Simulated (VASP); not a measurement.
# CdTe: structure and properties in VASP, part 3 of 3

What structure does CdTe take at this level, and what are its properties? The start is a cell from a database of measured crystal structures.

VASP 6.6.1; LDA; plane waves and PAW (Cd, Te).

So far, gap on the k-mesh (eV): step 2 (relaxing cell and atoms (LDA)) 0.645; step 5 (density of states (LDA)) 0.652. The relaxed cell has a = 6.410 Å (conventional setting).

The database entry behind the starting cell differs from later determinations by our own check (an axis about 1.1 % short against later determinations), so it need not match the best structure at ambient conditions.

### Step 6. Zone-centre phonons (LDA)

Zone-centre modes test whether the atoms sit at a minimum within this cell. IBRION = 8 takes the force constants from linear response, which needs tightly converged orbitals.

INCAR

```
SYSTEM = CdTe
PREC = Accurate
ENCUT = 400
EDIFF = 1E-08
NELM = 100
ISMEAR = 0
SIGMA = 0.05
LREAL = .FALSE.
ALGO = Normal
GGA = CA
NBANDS = 15
LORBIT = 11
LWAVE = .FALSE.
LCHARG = .FALSE.
KPAR = 2
IBRION = 8
ISIF = 2
```

POSCAR

```
CdTe
1.0
    0.0000000000      3.2050000000      3.2050000000
    3.2050000000      0.0000000000      3.2050000000
    3.2050000000      3.2050000000      0.0000000000
Cd Te
1 1
Direct
    0.0000000000      0.0000000000      0.0000000000
    0.2500000000      0.2500000000      0.2500000000
```

KPOINTS

```
Automatic mesh
0
Gamma
5 5 5
0 0 0
```

Potentials, in the order of the species: Cd and Te (LDA family, release 64).

The run is started by

```bash
mpirun -np 2 vasp_std
```

The log of the run:

```text
[... set-up lines as in an earlier step ...]
 entering main loop
       N       E                     dE             d eps       ncg     rms          rms(c)
[... 11 cycles as in an earlier step ...]
DAV:  12    -0.602742745581E+01    0.92417E-06   -0.21046E-06   335   0.141E-02    0.156E-02
DAV:  13    -0.602742739234E+01    0.63463E-07   -0.68730E-07   356   0.427E-03    0.334E-03
DAV:  14    -0.602742738585E+01    0.64952E-08   -0.47662E-08   398   0.239E-03
   1 F= -.60274274E+01 E0= -.60274274E+01  d E =-.911617E-12
 Linear response reoptimize wavefunctions to high precision
DAV:   1    -0.602742738378E+01    0.20650E-08   -0.66862E-09   307   0.831E-04
DAV:   2    -0.602742738381E+01   -0.28649E-10   -0.34631E-10   213   0.125E-04
 Linear response DOF=           2
 Linear response progress:
  Degree of freedom:   1/  2
       N       E                     dE             d eps       ncg     rms          rms(c)
RMM:   1    -0.432091634722E+00   -0.43209E+00   -0.22356E-01  1335   0.329E+00
RMM:   2    -0.432138248481E+00   -0.46614E-04   -0.21637E-03  1217   0.352E-01    0.103E-01
RMM:   3    -0.431798899672E+00    0.33935E-03   -0.36119E-05  1343   0.453E-02    0.598E-02
RMM:   4    -0.431414639321E+00    0.38426E-03   -0.20639E-05  1212   0.294E-02    0.753E-03
RMM:   5    -0.431416398069E+00   -0.17587E-05   -0.52625E-07  1410   0.570E-03    0.345E-03
RMM:   6    -0.431438692182E+00   -0.22294E-04   -0.15604E-07  1346   0.295E-03    0.568E-04
RMM:   7    -0.431439082149E+00   -0.38997E-06    0.48411E-08  1399   0.583E-04    0.291E-04
RMM:   8    -0.431441256973E+00   -0.21748E-05    0.25382E-09  1378   0.255E-04    0.464E-05
RMM:   9    -0.431440875751E+00    0.38122E-06    0.66755E-10  1433   0.765E-05    0.123E-05
RMM:  10    -0.431440967621E+00   -0.91871E-07   -0.90519E-09  1398   0.522E-05    0.322E-06
RMM:  11    -0.431440943103E+00    0.24518E-07   -0.12038E-08  1472   0.332E-05    0.827E-07
RMM:  12    -0.431440932470E+00    0.10633E-07   -0.11131E-10  1145   0.295E-05    0.393E-07
RMM:  13    -0.431440941290E+00   -0.88203E-08   -0.30765E-09   868   0.290E-05    0.976E-08
 first order change of Fermi-energy  -0.71833E-04
 force on displaced ion       1 direction 1 :  -4.986   0.000   0.000
 Linear response progress:
  Degree of freedom:   2/  2
       N       E                     dE             d eps       ncg     rms          rms(c)
RMM:   1    -0.490434615535E-01   -0.49043E-01    0.70776E-02  1918   0.102E+00
RMM:   2    -0.493846516401E-01   -0.34119E-03   -0.18795E-03  1270   0.276E-01    0.113E-01
RMM:   3    -0.494521285817E-01   -0.67477E-04   -0.67054E-05  1287   0.611E-02    0.645E-02
RMM:   4    -0.495907840972E-01   -0.13866E-03   -0.11282E-05  1291   0.329E-02    0.600E-03
RMM:   5    -0.495993388829E-01   -0.85548E-05    0.31340E-06  1334   0.574E-03    0.242E-03
RMM:   6    -0.495972452837E-01    0.20936E-05    0.19670E-07  1348   0.159E-03    0.121E-03
RMM:   7    -0.495947572102E-01    0.24881E-05   -0.35729E-07  1335   0.504E-04    0.413E-04
RMM:   8    -0.495950594030E-01   -0.30219E-06   -0.72997E-08  1361   0.186E-04    0.778E-05
RMM:   9    -0.495950667795E-01   -0.73764E-08    0.18942E-08  1377   0.422E-05    0.882E-06
 first order change of Fermi-energy   0.34211E-03
 force on displaced ion       2 direction 1 :  -4.943  -0.000  -0.000
 Linear response finished
```

It took 24 s on 2 MPI ranks of AMD EPYC 7R43, shared host; peak memory 0.33 GiB; 46 s of CPU time.

Parts of OUTCAR (step 6):

```text
   NELECT =      18.0000    total number of electrons

  Total       -0.0015662     -0.0015662     -0.0015662      0.0000000      0.0000000      0.0000000
  in kB       -0.0381101     -0.0381101     -0.0381101      0.0000000      0.0000000      0.0000000
  external PRESSURE =      -0.0381101 kB  Pullay stress =       0.0000000 kB

 POSITION                                       TOTAL-FORCE (eV/Angst)
 -----------------------------------------------------------------------------------
      0.00000      0.00000      0.00000         0.000000     -0.000000     -0.000000
      1.60250      1.60250      1.60250        -0.000000      0.000000      0.000000
 -----------------------------------------------------------------------------------
    total drift:                                0.000001      0.000001      0.000000

 Eigenvectors and eigenvalues of the dynamical matrix
 ----------------------------------------------------

   1 f  =    4.506422 THz    28.314686 2PiTHz  150.318066 cm-1    18.637057 meV
             X         Y         Z           dx          dy          dz
      0.000000  0.000000  0.000000     0.730593   -0.000000    0.000000
      1.602500  1.602500  1.602500    -0.682813    0.000000    0.000000

   2 f  =    4.506422 THz    28.314686 2PiTHz  150.318066 cm-1    18.637057 meV
             X         Y         Z           dx          dy          dz
      0.000000  0.000000  0.000000     0.000000    0.730593   -0.000000
      1.602500  1.602500  1.602500    -0.000000   -0.682813    0.000000

   3 f  =    4.506422 THz    28.314686 2PiTHz  150.318066 cm-1    18.637057 meV
             X         Y         Z           dx          dy          dz
      0.000000  0.000000  0.000000    -0.000000    0.000000    0.730593
      1.602500  1.602500  1.602500    -0.000000   -0.000000   -0.682813

   4 f/i=    0.009595 THz     0.060286 2PiTHz    0.320046 cm-1     0.039681 meV
             X         Y         Z           dx          dy          dz
      0.000000  0.000000  0.000000    -0.579140    0.087941    0.350850
      1.602500  1.602500  1.602500    -0.619667    0.094095    0.375401

   5 f/i=    0.009595 THz     0.060286 2PiTHz    0.320046 cm-1     0.039681 meV
             X         Y         Z           dx          dy          dz
      0.000000  0.000000  0.000000     0.060440   -0.629483    0.257548
      1.602500  1.602500  1.602500     0.064669   -0.673532    0.275570

   6 f/i=    0.009595 THz     0.060286 2PiTHz    0.320046 cm-1     0.039681 meV
             X         Y         Z           dx          dy          dz
      0.000000  0.000000  0.000000    -0.356618   -0.249500   -0.526124
      1.602500  1.602500  1.602500    -0.381573   -0.266959   -0.562940

 ELASTIC MODULI CONTR FROM IONIC RELAXATION (kBar)
 Direction    XX          YY          ZZ          XY          YZ          ZX
 --------------------------------------------------------------------------------
 XX          -0.0000      0.0000      0.0000     -0.0000      0.0000     -0.0000
 YY           0.0000     -0.0000     -0.0000     -0.0000     -0.0000      0.0000
 ZZ           0.0000     -0.0000     -0.0000      0.0000     -0.0000     -0.0000
 XY          -0.0000     -0.0000      0.0000   -203.0081      0.0000      0.0000
 YZ           0.0000     -0.0000     -0.0000      0.0000   -203.0081      0.0000
 ZX          -0.0000      0.0000     -0.0000      0.0000      0.0000   -203.0081
 --------------------------------------------------------------------------------

[... 8 parts as in an earlier step ...]

[... 3 further parts left out ...]
```

Energies printed during the response cycles are not total energies of the cell.

This step gave:

- bands: 15
- irreducible k-points: 10
- pressure of the cell: -0.003811 GPa
- largest force of the cell: 0 eV/Å
- Fermi energy: 2.704 eV
- gap on the k-mesh: 0.645 eV
- least direct gap on the k-mesh: 0.645 eV

Transverse limit, no LO-TO splitting. The modes at Γ (shares of kinetic energy by element, %):

| mode | frequency (cm⁻¹) | symmetry | Cd % | Te % |
| --- | --- | --- | --- | --- |
| 1 | -0.3 | acoustic | 47 | 53 |
| 2 | -0.3 | acoustic | 47 | 53 |
| 3 | -0.3 | acoustic | 47 | 53 |
| 4 | 150.3 | T2 | 53 | 47 |
| 5 | 150.3 | T2 | 53 | 47 |
| 6 | 150.3 | T2 | 53 | 47 |

Displacements in mode 5 (150.3 cm⁻¹), the largest set to 1:
```
Cd1  0.00  1.00  0.00
Te2  0.00 -0.88  0.00
```

The three acoustic modes lie within 0.3 cm⁻¹ of zero, and all others are real. By the characters of their eigenvectors the optical modes sort into (cm⁻¹) Raman active: T2 150; infrared active: T2 150.

### Step 7. Independent-particle dielectric function (LDA)

LOPTICS sums transitions from filled to empty bands. The mesh is finer than in the run before. NBANDS is raised for it.

INCAR

```
SYSTEM = CdTe
PREC = Accurate
ENCUT = 400
EDIFF = 1E-06
NELM = 100
ISMEAR = 0
SIGMA = 0.05
LREAL = .FALSE.
ALGO = Normal
GGA = CA
NBANDS = 25
LORBIT = 11
LWAVE = .FALSE.
LCHARG = .FALSE.
KPAR = 2
LOPTICS = .TRUE.
NEDOS = 1500
CSHIFT = 0.1
```

POSCAR is that of step 6.

KPOINTS

```
Automatic mesh
0
Gamma
8 8 8
0 0 0
```

The run is started by

```bash
mpirun -np 2 vasp_std
```

The log of the run:

```text
[... set-up lines as in an earlier step ...]
 entering main loop
       N       E                     dE             d eps       ncg     rms          rms(c)
DAV:   1     0.976797771087E+02    0.97680E+02   -0.67627E+03  1514   0.507E+02
DAV:   2    -0.234728191109E+01   -0.10003E+03   -0.93391E+02  1762   0.161E+02
DAV:   3    -0.625858578107E+01   -0.39113E+01   -0.38924E+01  1788   0.326E+01
DAV:   4    -0.629167684198E+01   -0.33091E-01   -0.33086E-01  1832   0.280E+00
DAV:   5    -0.629196510147E+01   -0.28826E-03   -0.28826E-03  1821   0.216E-01    0.607E+00
DAV:   6    -0.607396135239E+01    0.21800E+00   -0.20300E-01  1746   0.496E+00    0.476E+00
DAV:   7    -0.605115126211E+01    0.22810E-01   -0.69145E-02  1761   0.132E+00    0.178E+00
DAV:   8    -0.604923943159E+01    0.19118E-02   -0.99783E-03  1662   0.798E-01    0.313E-01
DAV:   9    -0.604903220910E+01    0.20722E-03   -0.61166E-04  1823   0.205E-01    0.797E-02
DAV:  10    -0.604902517516E+01    0.70339E-05   -0.60753E-05  1700   0.545E-02    0.392E-02
DAV:  11    -0.604902864896E+01   -0.34738E-05   -0.14476E-05  1698   0.194E-02    0.237E-02
DAV:  12    -0.604902822502E+01    0.42394E-06   -0.72543E-07  1260   0.761E-03
   1 F= -.60490282E+01 E0= -.60490282E+01  d E =-.938437E-11
 optical routines
 imaginary and real dielectric function
 recalculating local potential from charge density
 direction            1
 direction            2
 direction            3
```

Elapsed: 12 s, on 2 MPI ranks; peak memory 0.31 GiB; 22 s of CPU time.

OUTCAR, selected parts (step 7):

```text
   k-points           NKPTS =     29   k-points in BZ     NKDIM =     29   number of bands    NBANDS=     25

   NELECT =      18.0000    total number of electrons

 E-fermi :   2.6708

 k-point     1 :       0.0000    0.0000    0.0000
  band No.  band energies     occupation
    ...
      5      -5.6538      2.00000
      6      -5.6538      2.00000
      7       2.4665      2.00000
      8       2.4665      2.00000
      9       2.4665      2.00000
     10       3.1185      0.00000
     11       6.9437      0.00000
     12       6.9437      0.00000
     13       6.9437      0.00000
     14       9.7288      0.00000
    ...

  Total       -0.0300237     -0.0300237     -0.0300237      0.0000000     -0.0000000      0.0000000
  in kB       -0.7305682     -0.7305682     -0.7305682      0.0000000     -0.0000000      0.0000000
  external PRESSURE =      -0.7305682 kB  Pullay stress =       0.0000000 kB

 POSITION                                       TOTAL-FORCE (eV/Angst)
 -----------------------------------------------------------------------------------
      0.00000      0.00000      0.00000        -0.000000      0.000000      0.000000
      1.60250      1.60250      1.60250         0.000000     -0.000000     -0.000000
 -----------------------------------------------------------------------------------
    total drift:                                0.000001      0.000001      0.000000

  FREE ENERGIE OF THE ION-ELECTRON SYSTEM (eV)
  ---------------------------------------------------
  free  energy   TOTEN  =        -6.0490282250 eV

  energy  without entropy=       -6.0490282250  energy(sigma->0) =       -6.04902823

 plasma frequency squared (from intraband transitions) (eV^2)
  --------------------------------------------------------------------------------------
       0.000       0.000      -0.000
      -0.000       0.000      -0.000
       0.000      -0.000       0.000

[... 8 parts as in an earlier step ...]

[... 8 further parts left out ...]
```

With so small a gap the low-energy part of the spectrum hangs on the few k-points near the gap and is not converged. These are independent-particle spectra without excitons or local fields, and fine structure depends on the mesh and on CSHIFT.

Numbers from this step:

```yaml
bands: 25
irreducible_k_points: 29
fermi_energy: 2.671 eV
pressure: -0.07306 GPa
gap_on_the_k_mesh: 0.6520 eV
least_direct_gap_on_the_k_mesh: 0.6520 eV
```

The imaginary dielectric function, xx has structure finer than the step of the table below, so its rows give means over 1 eV, whole bins alone (the curve runs from 0 to 25.0 eV). Peaks (eV: height): 0.7: 9.61, 1.7: 7.26, 2.4: 13.5, 3.3: 11.7, 4.4: 20.6, 5.4: 11.9.

Table of imaginary dielectric function, xx by photon energy; means over each step:

```csv
photon energy (eV),"imaginary dielectric function, xx"
1,3.08
2,5.63
3,7.66
4,11.2
5,9.83
6,7.02
7,3.90
8,2.27
9,1.32
10,1.14
11,0.896
12,0.640
13,0.740
14,0.609
15,0.414
16,0.432
17,0.337
18,0.333
19,0.389
20,0.294
21,0.265
22,0.212
23,0.192
24,0.225
```

The real dielectric function, xx by photon energy:

photon energy (eV), real dielectric function, xx and a bar from the least value:
```
        0       12.7 ##############################
        1        8.0 #####################
        2       10.5 ##########################
        3       10.9 ###########################
        4        9.7 ########################
        5        1.6 ##########
        6       -3.7 
        7       -3.4 #
        8       -2.1 ###
        9       -1.8 ####
       10       -0.9 #####
       11       -0.4 ######
       12       -0.4 ######
       13        0.0 #######
       14       -0.2 ######
       15        0.1 #######
       16        0.2 #######
       17        0.3 #######
       18        0.4 ########
       19        0.4 ########
       20        0.4 ########
       21        0.5 ########
       22        0.5 ########
       23        0.6 ########
       24        0.5 ########
```

The mean of ε2 over directions passes 5 % of its top at 0.37 eV, against a least direct gap of 0.65 eV on this mesh; what lies under the gap is the tail of the broadening by CSHIFT.

### Step 8. A single point (LDA), changed input

This run is made with a changed input; what comes of it follows.

INCAR

```
SYSTEM = CdTe
PREC = Accurate
ENCUT = 400
EDIFF = 1E-06
NELM = 62
ISMEAR = 0
SIGMA = 0.05
LREAL = .FALSE.
ALGO = Normal
GGA = CA
NBANDS = 15
LORBIT = 11
LWAVE = .FALSE.
LCHARG = .FALSE.
KPAR = 2
ISIF = 2
IMIX = 1
AMIX = 3
BMIX = 1E-04
```

POSCAR is that of step 7.

KPOINTS

```
Automatic mesh
0
Gamma
5 5 5
0 0 0
```

The run is started by

```bash
mpirun -np 2 vasp_std
```

The log of the run:

```text
[... set-up lines as in an earlier step ...]
 entering main loop
       N       E                     dE             d eps       ncg     rms          rms(c)
[... 5 cycles as in an earlier step ...]
DAV:   6    -0.144318168072E+02   -0.81555E+01   -0.33023E+01   335   0.771E+01    0.161E+01
DAV:   7    -0.553691397600E+03   -0.53926E+03   -0.40238E+03   495   0.345E+02    0.128E+02
DAV:   8    -0.168979950423E+05   -0.16344E+05   -0.10526E+05   562   0.187E+03    0.295E+03
 -----------------------------------------------------------------------------
|                                                                             |
|     EEEEEEE  RRRRRR   RRRRRR   OOOOOOO  RRRRRR      ###     ###     ###     |
|     E        R     R  R     R  O     O  R     R     ###     ###     ###     |
|     E        R     R  R     R  O     O  R     R     ###     ###     ###     |
|     EEEEE    RRRRRR   RRRRRR   O     O  RRRRRR       #       #       #      |
|     E        R   R    R   R    O     O  R   R                               |
|     E        R    R   R    R   O     O  R    R      ###     ###     ###     |
|     EEEEEEE  R     R  R     R  OOOOOOO  R     R     ###     ###     ###     |
|                                                                             |
|     ERROR FEXCP: supplied Exchange-correletion table                        |
|      is too small, maximal index : 4073                                     |
|                                                                             |
|       ---->  I REFUSE TO CONTINUE WITH THIS SICK JOB ... BYE!!! <----       |
|                                                                             |
 -----------------------------------------------------------------------------

1
1
```

Elapsed: 4.4 s, on 2 MPI ranks.

The run ended with an error.

VASP's message: “ERROR FEXCP: supplied Exchange-correletion table is too small, maximal index : 4073”. No number of this run is used.

The fault in the input: mixing far too strong (IMIX = 1, AMIX = 3.0 and BMIX = 0.0001). Lower AMIX to 0.4 or under and return to the default mixer.

### Step 9. What came out

| Item | Value |
| --- | --- |
| relaxed volume | 32.92 Å³/atom |
| relaxed conventional cell a, b, c | 6.410, 6.410, 6.410 Å |
| space group after relaxing, within 0.02 Å | F-43m (No. 216) |
| band gap | 0.645 eV, direct |
| gap among the points of the DOS mesh alone, an upper bound | 0.652 eV |
| highest zone-centre mode | 150 cm⁻¹ |
| strongest peak of ε2, mean over directions | 4.37 eV |

With LDA, CdTe relaxes to 32.92 Å³/atom in space group F-43m (held by the symmetry of the run) and has a direct gap of 0.645 eV. Against the listed cell the volume lies under 0.05 %. Band structure (LDA): On this path the gap is direct, 0.65 eV, with the valence top at Γ and the conduction bottom at Γ. Zone-centre phonons (LDA): The highest mode in this list at Γ, 150.3 cm⁻¹, has its largest share on Cd (53 % of the kinetic energy). Spin-orbit coupling is left out, and with elements this heavy it would split and shift bands near the edges, and it can change the kind of a small gap. Modes at Γ alone can't show that the crystal is stable at other wave vectors, and the LO-TO splitting is not included. No search among competing phases was made, and a listed structure need not be the one stable at ambient conditions. All values are for a static lattice at zero temperature.

[Lines on the potential files, build, host, timing and source positions are cut from VASP's logs without a mark.]

[Logs are printed without paths, hosts, clocks, repeated set-up lines and the standing remarks that a program may print on its own settings, such as how far it seeks lower states.]

[Hosts, paths, dates, database ids (printed as entryN), source tags and the programs' standing remarks are cut or masked in the printed files.]

[A measured line is paired with the nearest computed mode of its activity, which favours agreement.]

[In band tables of VASP the shares of atoms and orbitals are scaled to a sum of 1 inside the atoms' spheres.]
